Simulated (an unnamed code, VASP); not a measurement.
## GeI2 (GeI2 monolayer (from P-3m1)): VASP beside the unnamed code

Aim: how closely do two programs agree when they are given the same cell, functional and k mesh? The structure shown is the end of the unnamed-code relaxation below.

Calculated with the unnamed code; plane waves, with VASP 6.6.1 beside it; PBE.

### 1. The structure

The cell holds 3 atoms: 1 Ge and 2 I. Cell: a = 4.297 Å, b = 4.297 Å, c = 30.590 Å, α = 90.0°, β = 90.0°, γ = 120.0°. Vacuum lies along c. The height across the vacuum is the one that the program set for its solve, not the one typed.

### 2. The unnamed code: relaxation, PBE

The unnamed code runs on its default PAW (the set named soft_2) files.

This run makes the geometry at which the two programs are then compared.

Contents of input.yaml:

```yaml
crystal:
  lattice:
    - [4.13, 0.0, 0.0]
    - [-2.065, 3.576685, 0.0]
    - [0.0, 0.0, 27.395]
  atoms:
    - { symbol: Ge, position: [0.3333333, 0.6666667, 0.5] }
    - { symbol: I, position: [0.0, 0.0, 0.5619639] }
    - { symbol: I, position: [0.6666667, 0.3333333, 0.4380361] }
  periodic: [true, true, false]
basis:
  ecutwfc: 420
  xc_grid: 2
hamiltonian:
  xc: pbe
kpoints:
  mp_grid: { grid: [9, 9, 1] }
scf:
  occupations: { method: fermi_dirac, width: 0.02 }
  max_iter: 80
relax:
  f_tol: 0.005
  max_steps: 60
  cell: {}
output:
  forces: true
checkpoint:
  write: "../cell.run"
  compress: false
  write_wavefunctions: false
  write_every: 100000
```

On the command line:

```sh
$ dft run input.yaml --threads 4 --pin off --max-ram 10362MiB --backend cpu --events-out ev --progress --plain --runs-dir out
```

Numbers of over 12 decimals in the logs are rounded to 6 here.

The log of the run:

```text
Warning: crystal.periodic: the lattice vector that does not repeat stood 0.000° off the slab's normal, 27.395 Å along it as the deck builds it. The run solves the slab on a vector along the normal, 30.590 Å long, with every atom where it was (on the deck's vector they left 24.00 Å outside them, and the widest stretch free of ions among them is 1.70 Å). A fractional position that the run reports is one of the run's ce [...]
crystal.periodic: the lattice vector that does not repeat stood 0.000° off the slab's normal, 27.395 Å along it as the deck builds it. The run solves the slab on a vector along the normal, 30.590 Å long, with every atom where it was (on the deck's vector they left 24.00 Å outside them, and the widest stretch free of ions among them is 1.70 Å). A fractional position that the run reports is one of the run's cell, which [...]
Engine: dft, x86_64-unknown-linux-gnu
Pseudopotentials: kind: paw
Pseudopotential: Ge, paw, valence charge 14, recommended cutoff 420 eV (normal), Ge.paw
Pseudopotential: I, paw, valence charge 17, recommended cutoff 420 eV (normal), I.paw
Functional definition: PBE
  parameter kappa = 0.804
  parameter beta = 0.066725
  exchange = pbe_x(kappa = kappa, mu = beta*pi^2/3)
  correlation = pbe_c(beta = beta)
Crystal: 3 atoms, lattice volume = 451.867 Å³
Basis set: ecut = 420 eV, 8683 PW (Γ), exchange–correlation on 60×60×432 points (8 copies of the dense FFT grid, shifted against one another)
Bands: 29, of which v1, the nominal top of the filled ones, is band 24 counted from 1 (23 counted from 0)
Symmetry: 12 space group operations
Space group: P-3m1 (ITA 164), of the structure as read, at distance tolerance 7.7e-5 Å
k-points: 12 of 81
Non-local potential: Ge, projectors of the file, l = 0: 2, l = 1: 2, l = 2: 3, l = 3: 1
Non-local potential: I, projectors of the file, l = 0: 2, l = 1: 2, l = 2: 2, l = 3: 2
PAW form: soft (Blöchl's): semilocal exchange-correlation on the pseudo side does not see the compensation charge
PAW one-centre angular grid: Ge, 590 points (default); XC on 64 Gauss nodes
PAW one-centre angular grid: I, 590 points (default); XC on 64 Gauss nodes
Initial density: superposition of atomic densities (neutral atoms: chi_scale 0, normalization atom), corrected by the library's trained network
Initial wavefunctions: pseudopotential atomic-orbital guess
Functional: x = pbe(κ = 0.804, μ = 0.219515), c = pbe(β = 0.066725)
SCF iter   1: F=—  HF=-19321.718029 eV  |F-HF|=—  |Δ(HF+E_count)|=         —  Δρ=5.95e-4  dr2=3.16e-3  ethr=1.77e-3  ⟨swp⟩=15.1  Hψ=2389  notcnv=0
preconditioner: auto → Resta (q_TF=auto, 1.878 Å⁻¹)  ε∞=1.6  [insulator: Δε(μ)=2.021 eV  Ē_g=9.354 eV  σ=0.020 eV  W_gap=1.00  n_scr=60 (ndim 8)  ℏωp=7.4 eV  f_vac=0.761  D(μ)=0.00/eV (n_scr^D=0)  ε∞_Penn≈1.6  vacuum switching on, ρ_ref=6.3e-3 e/Å³]
[...]
preconditioner: auto → Resta (q_TF=auto, 1.862 Å⁻¹)  ε∞=1.6  [insulator: Δε(μ)=2.176 eV  Ē_g=9.048 eV  σ=0.020 eV  W_gap=1.00  n_scr=60 (ndim 8)  ℏωp=7.2 eV  f_vac=0.757  D(μ)=0.00/eV (n_scr^D=0)  ε∞_Penn≈1.6  vacuum switching on, ρ_ref=5.9e-3 e/Å³]
SCF iter   2: F=—  HF=-19321.827813 eV  |F-HF|=—  |Δ(HF+E_count)|=   1.01e-3  Δρ=4.67e-4  dr2=1.39e-3  ethr=1.23e-5  ⟨swp⟩=3.7  Hψ=596  notcnv=0
SCF iter   3: F=—  HF=-19321.827561 eV  |F-HF|=—  |Δ(HF+E_count)|=   2.53e-4  Δρ=2.88e-4  dr2=2.53e-4  ethr=2.89e-6  ⟨swp⟩=3.3  Hψ=663  notcnv=0
SCF iter   4: F=—  HF=-19321.827583 eV  |F-HF|=—  |Δ(HF+E_count)|=   2.19e-5  Δρ=1.08e-4  dr2=3.69e-5  ethr=5.27e-7  ⟨swp⟩=2.0  Hψ=448  notcnv=0
SCF iter   5: F=—  HF=-19321.827582 eV  |F-HF|=—  |Δ(HF+E_count)|=   8.72e-8  Δρ=1.92e-5  dr2=1.12e-6  ethr=7.69e-8  ⟨swp⟩=2.8  Hψ=568  notcnv=0
SCF iter   6: F=-19321.827583 eV  HF=-19321.827583 eV  |F-HF|=2.69e-8  |Δ(HF+E_count)|=   6.38e-7  Δρ=2.34e-6  dr2=4.10e-8  ethr=6.25e-10  ⟨swp⟩=6.5  Hψ=1464  notcnv=0
SCF 3 converged in 6 iterations: F = -19321.827583 eV  dr2 = 4.10e-8
relax step   3: F+E_penalty+E_count = -19321.82758310 eV  Δ(F+E_penalty+E_count) = -2.823e-2 eV  max|allowed force component| = 5.518e-2 eV/Å  Δτ_max = 0.0683 Å  P = +0.384 N/m  Ω = 474.763 Å³  energy of the carried Pulay correction = -5.807e-4 eV  fix = [c, alpha, beta]  reactions: c +0.000 N/m  (6 SCF iters, dr2 threshold 3.00e-7 eV, accepted)
[...]
relax step   4: F+E_penalty+E_count = -19321.83480619 eV  Δ(F+E_penalty+E_count) = -7.223e-3 eV  max|allowed force component| = 1.759e-2 eV/Å  Δτ_max = 0.0393 Å  P = +0.161 N/m  Ω = 485.709 Å³  energy of the carried Pulay correction = -8.484e-4 eV  fix = [c, alpha, beta]  reactions: c +0.000 N/m  (5 SCF iters, dr2 threshold 2.06e-7 eV, accepted)
[...]
relax step   5: F+E_penalty+E_count = -19321.83531087 eV  Δ(F+E_penalty+E_count) = -5.047e-4 eV  max|allowed force component| = 1.186e-3 eV/Å  Δτ_max = 0.0022 Å  P = +0.018 N/m  Ω = 489.147 Å³  energy of the carried Pulay correction = -9.311e-4 eV  fix = [c, alpha, beta]  reactions: c +0.000 N/m  (5 SCF iters, dr2 threshold 3.59e-8 eV, accepted)
[...]
relax step   6: F+E_penalty+E_count = -19321.83619863 eV  Δ(F+E_penalty+E_count) = -8.878e-4 eV  max|allowed force component| = 1.207e-3 eV/Å  Δτ_max = 0.0000 Å  P = +0.019 N/m  Ω = 489.147 Å³  fix = [c, alpha, beta]  reactions: c +0.000 N/m  stress off target by 1.90e-2 N/m on what of the cell is left free  SCF on the basis re-selected at this cell (its energy is not comparable with the rows above)  (9 SCF iters)
basis re-selected at this cell: Δ(F+E_penalty+E_count) = -8.878e-4 eV, ΔP = +0.001 N/m vs the last step (what re-selecting the basis moved, of the pressure what is left beyond the Pulay correction that the steps carried, after the strain that the cell walked since its last selection, with what the two solves' SCF thresholds leave and, on support functions, any second-order correction that the steps lacked; it is no m [...]
SCF converged after 9 iterations
Free energy (F): -19321.836199 eV
Harris-Foulkes:  -19321.836199 eV  (|F-HF|=1.24e-9)
Internal energy: -19321.836199 eV  (E = F + TS)
E sigma→0 (E₀):  -19321.836199 eV
Fermi energy:    -4.891150 eV
--- Per-component energies (eV) ---
  E_band       = -1490.732732
  E_kinetic    = 484.321548
  E_local      = -82851.901796  (includes V_loc(G=0)·N_el)
  E_nonlocal   = 229.866962
  E_hartree    = 41048.800563
  E_xc         = -330.105162
  E_vxc        = -319.241224  (∫ρ·V_xc dr)
  E_paw        = -11644.380185  (= ΣΔE_a)
  E_vpaw       = -1131.379586  (= ΣTr[D̂ρ^β])
  E_aug_tail   = 0.000294  (compensation charges beyond the density's cutoff)
  E_ewald      = 33741.561578
  E_smearing   = -0.000000  (= −TS)
  E_closure    = -0.000000  (closes the sum)
  Σ components = -19321.836199   (vs F -19321.836199, Δ=0.00e0)
--- Forces (eV/Å), atoms counted from 1 ---
  atom   1  Ge     0.00000000    -0.00000000     0.00000000
  atom   2  I      0.00000000     0.00000000    -0.00120718
  atom   3  I     -0.00000000    -0.00000000     0.00120718
  max |Σ_I F_I| component: 1.05e-30 eV/Å
--- 2D stress c σ (N/m, compression-positive) ---
        0.019021      -0.000000      -0.000000
        0.000000       0.019021      -0.000000
       -0.000000      -0.000000       0.000000
  P = ½ c Tr σ = 0.0190 N/m
--- Relaxed structure (5 steps of the walk, 5 accepted, 1 SCFs on fresh bases) ---
  F+E_penalty+E_count = -19321.83619863 eV   max|allowed force component| = 1.207e-3 eV/Å   (the final SCF, on the basis selected at the relaxed cell)
  cell:  # Å, volume = 489.1471 Å³
    - [4.296993, 0, 0]
    - [-2.148497, 3.721305, 0]
    - [0, 0, 30.590004162]
  atoms:
    - { symbol: Ge, position: [0.333333, 0.666667, 0.447777] }
    - { symbol: I, position: [4.285267692728015e-19, 0, 0.504832] }
    - { symbol: I, position: [0.666667, 0.333333, 0.390722] }
```

Elapsed: 9.7 s, on 4 threads of Intel Xeon 6975P-C (Granite Rapids), shared host; peak memory 0.88 GiB.

### 3. VASP: single point, PBE

The same cell, functional, mesh and smearing now go to VASP, with its own data sets.

Lines of VASP's logs that name or quote its potential files are left out.

Contents of INCAR:

```
SYSTEM = GeI2
ALGO = Normal ; DIPOL = 0.5 0.5 0.448
EDIFF = 1E-7 ; ENCUT = 520
GGA = PE ; IDIPOL = 3
ISIF = 2 ; ISMEAR = -1
LASPH = .TRUE. ; LCHARG = .FALSE.
LDIPOL = .TRUE. ; LREAL = .FALSE.
LWAVE = .FALSE. ; NBANDS = 21
NELM = 100 ; PREC = Accurate
SIGMA = 0.02
```

Contents of POSCAR:

```
GeI2
1.0
    4.2969930771      0.0000000000      0.0000000000
   -2.1484965386      3.7213051647      0.0000000000
    0.0000000000      0.0000000000     30.5900041620
Ge I
1 2
Direct
    0.3333333333      0.6666666667      0.4477769904
    0.0000000000      0.0000000000      0.5048323695
    0.6666666667      0.3333333333      0.3907216113
```

Contents of KPOINTS:

```
k-points
0
G
  9 9 1
  0 0 0
```

Potentials, in the order of the species: Ge_d and I (PBE family, release 64).

On the command line:

```sh
$ mpirun -np 1 vasp_std > vasp.out
```

The log of the run:

```text
[banner, memory and clock lines left out]
POSCAR found type information on POSCAR GeI
 POSCAR found :  2 types and       3 ions
 LDA part: xc-table for (Slater+PW92), standard interpolation
 POSCAR, INCAR and KPOINTS ok, starting setup
 FFT: planning ... GRIDC
 FFT: planning ... GRID_SOFT
 FFT: planning ... GRID
 WAVECAR not read
 entering main loop
N       E                     dE             d eps       ncg     rms          rms(c)
DAV:   1     0.184959220637E+03    0.18496E+03   -0.10796E+04   600   0.105E+03
DAV:   2     0.166910134103E+02   -0.16827E+03   -0.16326E+03   710   0.200E+02
DAV:   3    -0.767854358893E+01   -0.24370E+02   -0.24265E+02   660   0.889E+01
DAV:   4    -0.864473713527E+01   -0.96619E+00   -0.96521E+00   704   0.223E+01
DAV:   5    -0.866273641816E+01   -0.17999E-01   -0.17999E-01   733   0.321E+00    0.403E+00
DAV:   6    -0.858339708227E+01    0.79339E-01   -0.25887E-01   554   0.294E+00    0.274E+00
DAV:   7    -0.859257970400E+01   -0.91826E-02   -0.13774E-01   609   0.164E+00    0.428E-01
DAV:   8    -0.858818764068E+01    0.43921E-02   -0.24698E-02   574   0.906E-01    0.357E-01
DAV:   9    -0.858855445474E+01   -0.36681E-03   -0.17845E-03   564   0.209E-01    0.834E-02
DAV:  10    -0.858860024752E+01   -0.45793E-04   -0.12372E-04   721   0.663E-02    0.276E-02
DAV:  11    -0.858863001747E+01   -0.29770E-04   -0.26425E-05   603   0.336E-02    0.106E-02
DAV:  12    -0.858863857654E+01   -0.85591E-05   -0.15485E-06   664   0.979E-03    0.598E-03
DAV:  13    -0.858865668807E+01   -0.18112E-04   -0.21247E-06   544   0.513E-03    0.235E-03
DAV:  14    -0.858866714281E+01   -0.10455E-04   -0.59291E-07   461   0.293E-03    0.131E-03
DAV:  15    -0.858868445289E+01   -0.17310E-04   -0.18938E-06   470   0.490E-03    0.128E-03
DAV:  16    -0.858868720985E+01   -0.27570E-05   -0.80190E-08   557   0.149E-03    0.846E-04
DAV:  17    -0.858869011561E+01   -0.29058E-05   -0.48844E-08   448   0.128E-03    0.603E-04
DAV:  18    -0.858869128017E+01   -0.11646E-05   -0.64676E-09   515   0.368E-04    0.526E-04
DAV:  19    -0.858869248209E+01   -0.12019E-05   -0.21143E-08   463   0.800E-04    0.286E-04
DAV:  20    -0.858869269565E+01   -0.21355E-06    0.71454E-11   477   0.207E-04    0.222E-04
DAV:  21    -0.858869292422E+01   -0.22857E-06    0.87656E-10   397   0.216E-04    0.148E-04
DAV:  22    -0.858869313344E+01   -0.20922E-06    0.35711E-10   392   0.195E-04    0.113E-04
DAV:  23    -0.858869318438E+01   -0.50944E-07    0.21451E-09   372   0.929E-05
   1 F= -.85886932E+01 E0= -.85886932E+01  d E =-.611136E-11
```

From OUTCAR (step 3):

```text
 ion  position               nearest neighbor table
   1  0.333  0.667  0.448-   3 3.03   2 3.03   3 3.03   2 3.03   2 3.03   3 3.03
   2  0.000  0.000  0.505-   1 3.03   1 3.03   1 3.03
   3  0.667  0.333  0.391-   1 3.03   1 3.03   1 3.03

----------------------------------------------------------------------------------------

  volume of cell :     489.1471

  direct lattice vectors                    reciprocal lattice vectors
     4.296993077  0.000000000  0.000000000     0.232720878  0.134361461  0.000000000
    -2.148496539  3.721305165  0.000000000     0.000000000  0.268722923  0.000000000
     0.000000000  0.000000000 30.590004162     0.000000000  0.000000000  0.032690417

 Following reciprocal coordinates:
            Coordinates               Weight
  0.000000  0.000000  0.000000      1.000000
  0.111111  0.000000  0.000000      6.000000
  0.222222  0.000000  0.000000      6.000000
  0.333333 -0.000000  0.000000      6.000000
  0.444444  0.000000  0.000000      6.000000
  0.111111  0.111111  0.000000      6.000000
  0.222222  0.111111  0.000000     12.000000
  0.333333  0.111111  0.000000     12.000000
  0.444444  0.111111  0.000000      6.000000
  0.222222  0.222222  0.000000      6.000000
  0.333333  0.222222  0.000000     12.000000
  0.333333  0.333333  0.000000      2.000000
   k-points           NKPTS =     12   k-points in BZ     NKDIM =     12   number of bands    NBANDS=     21
   number of dos      NEDOS =    301   number of ions     NIONS =      3
   total plane-waves  NPLWV = 245760
   dimension x,y,z NGX =    32 NGY =   32 NGZ =  240
   dimension x,y,z NGXF=    64 NGYF=   64 NGZF=  480
   ions per type =               1   2
   NGX,Y,Z   is equivalent  to a cutoff of  12.38, 12.38, 13.04 a.u.
   NGXF,Y,Z  is equivalent  to a cutoff of  24.76, 24.76, 26.09 a.u.
 SYSTEM =  GeI2
[...]
10      -5.8823      2.00000
     11      -5.6967      2.00000
     12      -5.2990      2.00000
     13      -4.7815      2.00000
     14      -4.1480      2.00000
     15      -1.3755      0.00000
     16      -0.8219      0.00000
     17      -0.5058      0.00000
     18       1.7122      0.00000
     19       2.0141      0.00000
     20       2.2991      0.00000
     21       2.5585      0.00000

 k-point     4 :       0.3333   -0.0000    0.0000
  band No.  band energies     occupation
      1     -28.1833      2.00000
      2     -28.1814      2.00000
      3     -28.1798      2.00000
      4     -28.1786      2.00000
      5     -28.1776      2.00000
      6     -15.9772      2.00000
      7     -15.5962      2.00000
      8     -11.0627      2.00000
      9      -7.2610      2.00000
     10      -6.2442      2.00000
     11      -6.0167      2.00000
     12      -5.2260      2.00000
     13      -4.8893      2.00000
     14      -4.5697      2.00000
     15      -1.1376      0.00000
     16      -0.5634      0.00000
     17      -0.2271      0.00000
     18       1.5613      0.00000
     19       2.4166      0.00000
     20       2.7670      0.00000
     21       3.2212      0.00000

 k-point     5 :       0.4444    0.0000    0.0000
  band No.  band energies     occupation
      1     -28.1838      2.00000
      2     -28.1814      2.00000
      3     -28.1798      2.00000
      4     -28.1784      2.00000
      5     -28.1772      2.00000
      6     -15.7483      2.00000
      7     -15.5749      2.00000
      8     -11.3032      2.00000
      9      -7.6076      2.00000
     10      -6.3101      2.00000
     11      -6.1922      2.00000
     12      -5.2497      2.00000
     13      -4.9692      2.00000
     14      -4.8688      2.00000
     15      -1.0908      0.00000
     16      -0.4484      0.00000
     17      -0.1661      0.00000
     18       1.2997      0.00000
     19       3.2003      0.00000
     20       3.4538      0.00000
     21       4.0362      0.00000

 k-point     6 :       0.1111    0.1111    0.0000
  band No.  band energies     occupation
      1     -28.1823      2.00000
      2     -28.1815      2.00000
      3     -28.1800      2.00000
      4     -28.1789      2.00000
      5     -28.1784      2.00000
      6     -16.2955      2.00000
      7     -15.7102      2.00000
      8     -10.7076      2.00000
      9      -6.2349      2.00000
     10      -6.1317      2.00000
     11      -5.4633      2.00000
     12      -5.0414      2.00000
     13      -5.0126      2.00000
     14      -4.0280      2.00000
     15      -1.2851      0.00000
     16      -1.0516      0.00000
     17      -0.6933      0.00000
     18       1.7145      0.00000
     19       1.8725      0.00000
     20       2.4241      0.00000
     21       2.5379      0.00000

------------------------ aborting loop because EDIFF is reached ----------------------------------------

 vacuum level on the upper side and lower side of the slab       (xc-potential included)        -0.006        -0.006

  FORCE on cell =-STRESS in cart. coord.  units (eV):
  Direction    XX          YY          ZZ          XY          YZ          ZX
  --------------------------------------------------------------------------------------
  augment    50.21939    50.21944    50.18677     0.00005    -0.00000     0.00000
  -------------------------------------------------------------------------------------
  Total        0.0198360      0.0198360     -0.0016769     -0.0000000      0.0000000      0.0000000
  in kB        0.0649717      0.0649717     -0.0054926     -0.0000000      0.0000000      0.0000000
  external PRESSURE =       0.0414836 kB  Pullay stress =       0.0000000 kB

 VOLUME and BASIS-vectors are now :
 -----------------------------------------------------------------------------
  energy-cutoff  :      520.00
  volume of cell :      489.15
      direct lattice vectors                 reciprocal lattice vectors
     4.296993077  0.000000000  0.000000000     0.232720878  0.134361461  0.000000000
    -2.148496539  3.721305165  0.000000000     0.000000000  0.268722923  0.000000000
     0.000000000  0.000000000 30.590004162     0.000000000  0.000000000  0.032690417

 POSITION                                       TOTAL-FORCE (eV/Angst)
 -----------------------------------------------------------------------------------
     -0.00000      2.48087     13.69750        -0.000000      0.000000      0.000000
      0.00000      0.00000     15.44282         0.000000     -0.000000      0.001343
      2.14850      1.24044     11.95218         0.000000      0.000000     -0.001343
 -----------------------------------------------------------------------------------
    total drift:                                0.000003     -0.000002      0.000109

  FREE ENERGIE OF THE ION-ELECTRON SYSTEM (eV)
  ---------------------------------------------------
  free  energy   TOTEN  =        -8.5886931844 eV

  energy  without entropy=       -8.5886931844  energy(sigma->0) =       -8.58869318

 vacuum level on the upper side and lower side of the slab         1.927         1.926

[... 6 further parts left out ...]
```

### 4. Comparison

Known differences besides the potentials themselves: the unnamed code cuts the interaction across the vacuum, VASP repeats the sheet with a dipole correction (LDIPOL); the data sets hold 48 valence electrons in the unnamed code (on its default PAW (the set named soft_2) files) and 28 in VASP; the cutoff is 420 eV in the unnamed code and 520 eV in VASP. Total energies have different zeros and are not compared.

Both answers:

| quantity | unnamed code | VASP | difference |
| --- | --- | --- | --- |
| gap on the k mesh (eV) | 2.104 | 2.098 | +0.006 |

The largest component of a force difference here is 3 meV/Å. A gap on the mesh is an upper bound, since the band edges may lie between its points. Where the cell holds vacuum, a pressure given here is an average over it and none of the material.

### 5. Results

| Quantity | Value |
| --- | --- |
| difference in gap on the k mesh (single point, PBE) | 0.0060 eV |

What this shows: The difference in gap on the k mesh is 0.0060 eV (single point, PBE), within the 0.08 eV picked in this series as the mark of a large difference. The data sets hold unlike numbers of valence electrons (48 in the unnamed code and 28 in VASP), so part of the differences may come from the potentials. Such differences can come from data sets, numerical settings and the points named under the comparisons, not from the functional's error against experiment.

[Lines on the potential files, build, host, timing and source positions are cut from VASP's logs without a mark.]

[Logs are printed without paths, hosts, clocks, repeated set-up lines and the standing remarks that a program may print on its own settings, such as how far it seeks lower states.]

[Hosts, paths, dates, database ids (printed as entryN), source tags and the programs' standing remarks are cut or masked in the printed files.]

[VASP runs that did not converge can be left out without a line of their own.]
